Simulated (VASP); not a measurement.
# NbIn15O24 (a cell with a defect) in VASP: electric field gradients with PBE

Aim: the electric field gradients of NbIn15O24 (a cell with a defect) with PBE.

Everything below comes from runs of VASP 6.6.1. Logs are shortened: lines on timing, memory, paths and dates and some standing lists are left out, and cuts for length are marked.

**1. The cell of the first run**

The cell holds a defect, 40 atoms: a = 8.910 Å, b = 8.910 Å, c = 8.910 Å, α = 109.47°, β = 109.47°, γ = 109.47°.

**2. Electric field gradients, PBE, collinear spin**

INCAR

```
SYSTEM = NbIn15O24
  ALGO = Normal
  EDIFF = 1E-8
  ENCUT = 520
  GGA = PE
  GGA_COMPAT = .False.
  ISIF = 2
  ISMEAR = -1
  ISPIN = 2
  LASPH = .True.
  LCHARG = .False.
  LEFG = .True.
  LMAXMIX = 4
  LORBIT = 11
  LREAL = .False.
  LWAVE = .False.
  MAGMOM = 0.02 0.02 0.01 0.01 0.02 0.02 0.01 0.01 0.02 0.01 0.01 0.01 0.02 0.01 0.01 0.62 0 0 0.02 0.03 0 0.02 0 0.02 0.03 0.02 0.02 0.02 0.02 0.02 0.03 0.02 0.03 0.03 0.03 0.02 0.02 0.02 0 0
  NBANDS = 206
  NELM = 200
  NUPDOWN = 2.0
  PREC = Accurate
  SIGMA = 0.01
```

KPOINTS

```
Automatic mesh
0
Gamma
  1 1 1
  0.25 0.25 0.25
```

POSCAR

```
NbIn15O24
1.0
   -5.1442825144      5.1442825144      5.1442825144
    5.1442825144     -5.1442825144      5.1442825144
    5.1442825144      5.1442825144     -5.1442825144
In Nb O
15 1 24
Direct
    0.2808818547      0.5335119118      0.7487304431
    0.7191181453      0.4664880882      0.2512695569
    0.0000000000      0.5000000000      0.0000000000
    0.0000000000      0.0000000000      0.5000000000
    0.7487304431      0.2808818547      0.5335119118
    0.2512695569      0.7191181453      0.4664880882
    0.7835989704      0.0315531833      0.7498730851
    0.2164010296      0.9684468167      0.2501269149
    0.5335119118      0.7487304431      0.2808818547
    0.7498730851      0.7835989704      0.0315531833
    0.5000000000      0.0000000000      0.0000000000
    0.2501269149      0.2164010296      0.9684468167
    0.4664880882      0.2512695569      0.7191181453
    0.9684468167      0.2501269149      0.2164010296
    0.0315531833      0.7498730851      0.7835989704
    0.5000000000      0.5000000000      0.5000000000
    0.5396140883      0.7598435767      0.5469688383
    0.7598435767      0.5469688383      0.5396140883
    0.5075170876      0.2384637740      0.9676698300
    0.7702730214      0.7250935082      0.2619645857
    0.2401564233      0.4530311617      0.4603859117
    0.2720199296      0.0062867869      0.0439457885
    0.4530311617      0.4603859117      0.2401564233
    0.9560542115      0.7279800704      0.9937132131
    0.7380354143      0.2297269786      0.2749064918
    0.9676698300      0.5075170876      0.2384637740
    0.2384637740      0.9676698300      0.5075170876
    0.0439457885      0.2720199296      0.0062867869
    0.0323301700      0.4924829124      0.7615362260
    0.7279800704      0.9937132131      0.9560542115
    0.2749064918      0.7380354143      0.2297269786
    0.9937132131      0.9560542115      0.7279800704
    0.7250935082      0.2619645857      0.7702730214
    0.2619645857      0.7702730214      0.7250935082
    0.2297269786      0.2749064918      0.7380354143
    0.4924829124      0.7615362260      0.0323301700
    0.0062867869      0.0439457885      0.2720199296
    0.7615362260      0.0323301700      0.4924829124
    0.5469688383      0.5396140883      0.7598435767
    0.4603859117      0.2401564233      0.4530311617
```

Potentials or basis: VASP PAW PBE potentials, release 64 (In_d, Nb_sv, O).

Run with:

```
cat potpaw_PBE.64/In_d/POTCAR potpaw_PBE.64/Nb_sv/POTCAR potpaw_PBE.64/O/POTCAR > POTCAR
mpirun -np 1 vasp_std > vasp.out
```

OUTCAR:

```text
SYSTEM = NbIn15O24
   EDIFF = 1E-8
   ENCUT = 520
   GGA = PE
   ISIF = 2
   ISMEAR = -1
   ISPIN = 2
   LASPH = .True.
   LORBIT = 11
   LREAL = .False.
   NELM = 200
   NUPDOWN = 2.0
   PREC = Accurate

 ion  position               nearest neighbor table
   1  0.281  0.534  0.749-  35 2.16  29 2.17  36 2.22  34 2.24  21 2.29  39 2.32  11 3.40  16 3.41
                            15 3.42   6 3.43  13 3.43  10 3.44   3 3.88   4 3.89  14 3.89   9 3.90
   2  0.719  0.466  0.251-  20 2.16  26 2.17  19 2.22  25 2.24  18 2.29  23 2.32  11 3.40  16 3.41
                            14 3.42   5 3.43   9 3.43  12 3.44   3 3.88   4 3.89  15 3.89   6 3.90
   3  0.000  0.500  0.000-  24 2.21  28 2.21  26 2.22  29 2.22  31 2.23  33 2.23  14 3.40  15 3.40
                             5 3.40   6 3.40   7 3.42   8 3.42   1 3.88   2 3.88   9 3.89  13 3.89
   4  0.000  0.000  0.500-  32 2.21  37 2.21  27 2.22  38 2.22  20 2.23  35 2.23   7 3.40   8 3.40
                             9 3.40  13 3.40  12 3.42  10 3.42   5 3.88   6 3.88   1 3.89   2 3.89
   5  0.749  0.281  0.534-  25 2.16  38 2.17  29 2.22  33 2.24  40 2.29  18 2.32   3 3.40  16 3.41
                             7 3.42  13 3.43   2 3.43  15 3.44   4 3.88  11 3.89   8 3.89   9 3.90
   6  0.251  0.719  0.466-  34 2.16  27 2.17  26 2.22  31 2.24  17 2.29  21 2.32   3 3.40  16 3.41
                             8 3.42   9 3.43   1 3.43  14 3.44   4 3.88  11 3.89   7 3.89  13 3.90
   7  0.784  0.032  0.750-  30 2.15  17 2.19  32 2.23  38 2.24  33 2.25  28 2.25   4 3.40   5 3.42
                             3 3.42  12 3.42  14 3.42   9 3.44  10 3.88  15 3.88  11 3.89   6 3.89
   8  0.216  0.968  0.250-  22 2.15  40 2.19  37 2.23  27 2.24  31 2.25  24 2.25   4 3.40   6 3.42
                             3 3.42  10 3.42  15 3.42  13 3.44  12 3.88  14 3.88  11 3.89   5 3.89
   9  0.534  0.749  0.281-  31 2.16  36 2.17  38 2.22  20 2.24  23 2.29  17 2.32   4 3.40  16 3.41
                            10 3.42   6 3.43   2 3.43   7 3.44  11 3.88   3 3.89  12 3.89   5 3.90
  10  0.750  0.784  0.032-  24 2.15  39 2.19  30 2.23  36 2.24  20 2.25  37 2.25  11 3.40   9 3.42
                             4 3.42  14 3.42   8 3.42   1 3.44   7 3.88  15 3.88   3 3.89  13 3.89
  11  0.500  0.000  0.000-  22 2.21  30 2.21  19 2.22  36 2.22  34 2.23  25 2.23  10 3.40  12 3.40
                             1 3.40   2 3.40  14 3.42  15 3.42   9 3.88  13 3.88   5 3.89   6 3.89
  12  0.250  0.216  0.968-  28 2.15  23 2.19  22 2.23  19 2.24  35 2.25  32 2.25  11 3.40  13 3.42
                             4 3.42  15 3.42   7 3.42   2 3.44  14 3.88   8 3.88   3 3.89   9 3.89
  13  0.466  0.251  0.719-  33 2.16  19 2.17  27 2.22  35 2.24  39 2.29  40 2.32   4 3.40  16 3.41
                            12 3.42   5 3.43   1 3.43   8 3.44  11 3.88   3 3.89  10 3.89   2 3.90
  14  0.968  0.250  0.216-  37 2.15  21 2.19  28 2.23  26 2.24  25 2.25  30 2.25   3 3.40   2 3.42
                            11 3.42  10 3.42   7 3.42   6 3.44  12 3.88   8 3.88   4 3.89   1 3.89
  15  0.032  0.750  0.784-  32 2.15  18 2.19  24 2.23  29 2.24  34 2.25  22 2.25   3 3.40   1 3.42
                            11 3.42  12 3.42   8 3.42   5 3.44  10 3.88   7 3.88   4 3.89   2 3.89
  16  0.500  0.500  0.500-  17 2.09  18 2.09  21 2.09  23 2.09  39 2.09  40 2.09   1 3.41   2 3.41
                             5 3.41   6 3.41   9 3.41  13 3.41
  17  0.540  0.760  0.547-  16 2.09   7 2.19   6 2.29   9 2.32
  18  0.760  0.547  0.540-  16 2.09  15 2.19   2 2.29   5 2.32
  19  0.508  0.238  0.968-  13 2.17   2 2.22  11 2.22  12 2.24
  20  0.770  0.725  0.262-   2 2.16   4 2.23   9 2.24  10 2.25
  21  0.240  0.453  0.460-  16 2.09  14 2.19   1 2.29   6 2.32
  22  0.272  0.006  0.044-   8 2.15  11 2.21  12 2.23  15 2.25
[... 16 lines left out ...]
  39  0.547  0.540  0.760-  16 2.09  10 2.19  13 2.29   1 2.32
  40  0.460  0.240  0.453-  16 2.09   8 2.19   5 2.29  13 2.32

  LATTYP: Found a body centered cubic cell.
 ALAT       =    10.2885650288

  Lattice vectors:

 A1 = (  -5.1442825144,   5.1442825144,   5.1442825144)
 A2 = (   5.1442825144,  -5.1442825144,   5.1442825144)
 A3 = (   5.1442825144,   5.1442825144,  -5.1442825144)

Analysis of symmetry for initial positions (statically):
=====================================================================
 Subroutine PRICEL returns:
 Original cell was already a primitive cell.

 Routine SETGRP: Setting up the symmetry group for a
 body centered cubic supercell.

 Subroutine GETGRP returns: Found  6 space group operations
 (whereof  6 operations were pure point group operations)
 out of a pool of 48 trial point group operations.

The static configuration has the point symmetry S_6 .

Analysis of symmetry for dynamics (positions and initial velocities):
=====================================================================
 Subroutine PRICEL returns:
 Original cell was already a primitive cell.

[... 237 lines left out ...]
      6     -12.2048      1.00000
[... 180 lines left out ...]
    187      10.5956      0.00000
    188      10.5983      0.00000
 Fermi energy:         5.2934437447

 spin component 2

 k-point     1 :       0.2500    0.2500    0.2500
  band No.  band energies     occupation
      1     -48.2800      1.00000
      2     -24.5466      1.00000
      3     -24.5466      1.00000
      4     -24.0182      1.00000
      5     -12.2108      1.00000
      6     -12.1819      1.00000
[... 180 lines left out ...]
    187      10.6498      0.00000
    188      10.6955      0.00000
 [bands above 188 left out]

------------------------ aborting loop because EDIFF is reached ----------------------------------------

  FORCE on cell =-STRESS in cart. coord.  units (eV):
  Direction    XX          YY          ZZ          XY          YZ          ZX
  --------------------------------------------------------------------------------------
  -------------------------------------------------------------------------------------
  Total        3.2549821      3.2549821      3.2549821     -0.0421715     -0.0421715     -0.0421715
  in kB        9.5768957      9.5768957      9.5768957     -0.1240780     -0.1240780     -0.1240780
  external PRESSURE =       9.5768957 kB  Pullay stress =       0.0000000 kB

 VOLUME and BASIS-vectors are now :
 -----------------------------------------------------------------------------
  energy-cutoff  :      520.00
  volume of cell :      544.55
      direct lattice vectors                 reciprocal lattice vectors
    -5.144282514  5.144282514  5.144282514     0.000000000  0.097195284  0.097195284
     5.144282514 -5.144282514  5.144282514     0.097195284  0.000000000  0.097195284
     5.144282514  5.144282514 -5.144282514     0.097195284  0.097195284  0.000000000

 POSITION                                       TOTAL-FORCE (eV/Angst)
 -----------------------------------------------------------------------------------
      5.15128      2.55208      0.33779         0.000308     -0.003105     -0.000146
     -0.00700      2.59220      4.80649        -0.000308      0.003105      0.000146
      2.57214     -2.57214      2.57214         0.000000      0.000000     -0.000000
      2.57214      2.57214     -2.57214         0.000000      0.000000     -0.000000
      0.33779      5.15128      2.55208        -0.000146      0.000308     -0.003105
      4.80649     -0.00700      2.59220         0.000146     -0.000308      0.003105
[... 32 lines left out ...]
      3.87102      3.94668      1.68084        -0.020968     -0.016595      0.009493
      1.19760      3.46344      1.27327         0.016595     -0.009493      0.020968
 -----------------------------------------------------------------------------------
    total drift:                                0.000000      0.000000     -0.000000

  FREE ENERGIE OF THE ION-ELECTRON SYSTEM (eV)
  ---------------------------------------------------
  free  energy   TOTEN  =      -231.7125059420 eV

  energy  without entropy=     -231.6986429984  energy(sigma->0) =     -231.70557447

 Electric field gradients (V/A^2)
---------------------------------------------------------------------
 ion       V_xx      V_yy      V_zz      V_xy      V_xz      V_yz
---------------------------------------------------------------------
   1      -6.270    16.561   -10.291    51.163   -22.637     8.887
   2      -6.270    16.561   -10.291    51.163   -22.637     8.887
   3      -3.100    -2.742     5.842   -30.432   -39.243    45.927
   4       5.842    -3.100    -2.742   -39.243    45.927   -30.432
   5     -10.291    -6.270    16.561   -22.637     8.887    51.163
   6     -10.291    -6.270    16.561   -22.637     8.887    51.163
[... 32 lines left out ...]
  39       3.621    -2.570    -1.051     3.764    19.343     0.293
  40      -2.570    -1.051     3.621     0.293     3.764    19.343
---------------------------------------------------------------------

 Electric field gradients after diagonalization (V/A^2)
 (convention: |V_zz| > |V_xx| > |V_yy|)
----------------------------------------------------------------------
 ion       V_xx      V_yy      V_zz     asymmetry (V_yy - V_xx)/ V_zz
----------------------------------------------------------------------
   1      58.387     0.167   -58.554       0.994
   2      58.387     0.167   -58.554       0.994
   3     -45.534   -32.424    77.958       0.168
   4     -45.534   -32.424    77.958       0.168
   5      58.387     0.167   -58.554       0.994
   6      58.387     0.167   -58.554       0.994
[... 32 lines left out ...]
  39     -18.529    -2.625    21.153       0.752
  40     -18.529    -2.625    21.153       0.752
----------------------------------------------------------------------

           NMR quadrupolar parameters

 Cq : quadrupolar parameter    Cq=e*Q*V_zz/h
 eta: asymmetry parameters     (V_yy - V_xx)/ V_zz
 Q  : nuclear electric quadrupole moment in mb (millibarn)
----------------------------------------------------------------------
 ion       Cq(MHz)       eta       Q (mb)
----------------------------------------------------------------------
   1      -0.142       0.994       1.000
   2      -0.142       0.994       1.000
   3       0.189       0.168       1.000
   4       0.189       0.168       1.000
   5      -0.142       0.994       1.000
   6      -0.142       0.994       1.000
[... 32 lines left out ...]
  39       0.051       0.752       1.000
  40       0.051       0.752       1.000
----------------------------------------------------------------------

 total charge

# of ion       s       p       d       tot
------------------------------------------
    1        0.663   0.590  10.029  11.282
    2        0.663   0.590  10.029  11.282
    3        0.646   0.594  10.037  11.277
    4        0.646   0.594  10.037  11.277
    5        0.663   0.590  10.029  11.282
    6        0.663   0.590  10.029  11.282
[... 32 lines left out ...]
   39        1.567   3.439   0.000   5.006
   40        1.567   3.439   0.000   5.006
--------------------------------------------------
tot         49.625  97.160 152.632 299.418

 magnetization (x)

# of ion       s       p       d       tot
------------------------------------------
    1        0.035   0.003   0.001   0.040
    2        0.035   0.003   0.001   0.040
    3        0.015   0.002   0.000   0.018
    4        0.015   0.002   0.000   0.018
    5        0.035   0.003   0.001   0.040
    6        0.035   0.003   0.001   0.040
[... 32 lines left out ...]
   39        0.002  -0.004   0.000  -0.002
   40        0.002  -0.004   0.000  -0.002
--------------------------------------------------
tot          0.437   0.272   0.854   1.564
```

Run time: 21 min. Hardware: 1 thread of Intel Xeon Platinum 8259CL at 2.50GHz (Skylake/Cascade Lake), shared host; peak memory 1 GiB.

Results:

```
Free energy                                           : -231.7125 eV
Pressure                                              : 1.0 GPa
Largest force                                         : 0.028 eV/Å
Net moment                                            : 2.00 μB per cell
Site moments                                          : In +0.04, +0.02, +0.01 (each value once); Nb +0.86; O -0.00, +0.02, +0.03, +0.01 (each value once) μB
Largest electric field gradient by atom               : In -58.6, +78.0, -57.7 (each value once); Nb +22.0; O +21.2, -20.9, -23.5, -25.3 (each value once) V/Å²
Valence electrons inside the program's atomic spheres : In 11.28; Nb 10.39; O 5.01, 4.99, 4.98 (each value once)
```

Forces in eV/Å, atoms in the order of the input:
```
In   0.000 -0.003  0.000
In   0.000  0.003  0.000
In   0.000  0.000  0.000
In   0.000  0.000  0.000
In   0.000  0.000 -0.003
In   0.000  0.000  0.003
In  -0.006 -0.021  0.000
In   0.006  0.021  0.000
In  -0.003  0.000  0.000
In   0.000 -0.006 -0.021
In   0.000  0.000  0.000
In   0.000  0.006  0.021
In   0.003  0.000  0.000
In   0.021  0.000  0.006
In  -0.021  0.000 -0.006
Nb   0.000  0.000  0.000
O   -0.017  0.009 -0.021
O    0.009 -0.021 -0.017
O   -0.005  0.005 -0.004
O   -0.005  0.005  0.012
O   -0.009  0.021  0.017
O    0.022 -0.001 -0.008
O    0.021  0.017 -0.009
O    0.008 -0.022  0.001
O   -0.012  0.005 -0.005
O   -0.004 -0.005  0.005
O    0.005 -0.004 -0.005
O   -0.008  0.022 -0.001
O    0.004  0.005 -0.005
O   -0.022  0.001  0.008
O   -0.005 -0.012  0.005
O    0.001  0.008 -0.022
O    0.005  0.012 -0.005
O    0.012 -0.005  0.005
O    0.005 -0.005 -0.012
O    0.005 -0.005  0.004
O   -0.001 -0.008  0.022
O   -0.005  0.004  0.005
O   -0.021 -0.017  0.009
O    0.017 -0.009  0.021
```

Electric field gradients, principal values (V/Å²):
```tsv
atom	least	middle	greatest (by size)
1 In	0.167	58.387	-58.554
2 In	0.167	58.387	-58.554
3 In	-32.424	-45.534	77.958
4 In	-32.424	-45.534	77.958
5 In	0.167	58.387	-58.554
6 In	0.167	58.387	-58.554
7 In	4.002	53.689	-57.691
8 In	4.002	53.689	-57.691
9 In	0.167	58.387	-58.554
10 In	4.002	53.689	-57.691
11 In	-32.424	-45.534	77.958
12 In	4.002	53.689	-57.691
13 In	0.167	58.387	-58.554
14 In	4.002	53.689	-57.691
15 In	4.002	53.689	-57.691
16 Nb	-10.978	-10.978	21.955
17 O	-2.625	-18.529	21.153
18 O	-2.625	-18.529	21.153
19 O	4.977	15.964	-20.940
20 O	1.996	21.490	-23.486
21 O	-2.625	-18.529	21.153
22 O	5.497	19.807	-25.304
23 O	-2.625	-18.529	21.153
24 O	5.497	19.807	-25.304
25 O	1.996	21.490	-23.486
26 O	4.977	15.964	-20.940
27 O	4.977	15.964	-20.940
28 O	5.497	19.807	-25.304
29 O	4.977	15.964	-20.940
30 O	5.497	19.807	-25.304
31 O	1.996	21.490	-23.486
32 O	5.497	19.807	-25.304
33 O	1.996	21.490	-23.486
34 O	1.996	21.490	-23.486
35 O	1.996	21.490	-23.486
36 O	4.977	15.964	-20.940
37 O	5.497	19.807	-25.304
38 O	4.977	15.964	-20.940
39 O	-2.625	-18.529	21.153
40 O	-2.625	-18.529	21.153
```

Caveat: the k points lie up to 0.86 Å⁻¹ apart, too coarse for converged energies, forces and pressures; without QUAD_EFG the Cq values of the log hold for a quadrupole moment of 1 mb, not for the nuclei; the total moment is fixed, so each spin has its own Fermi level and the state may be an excited one.
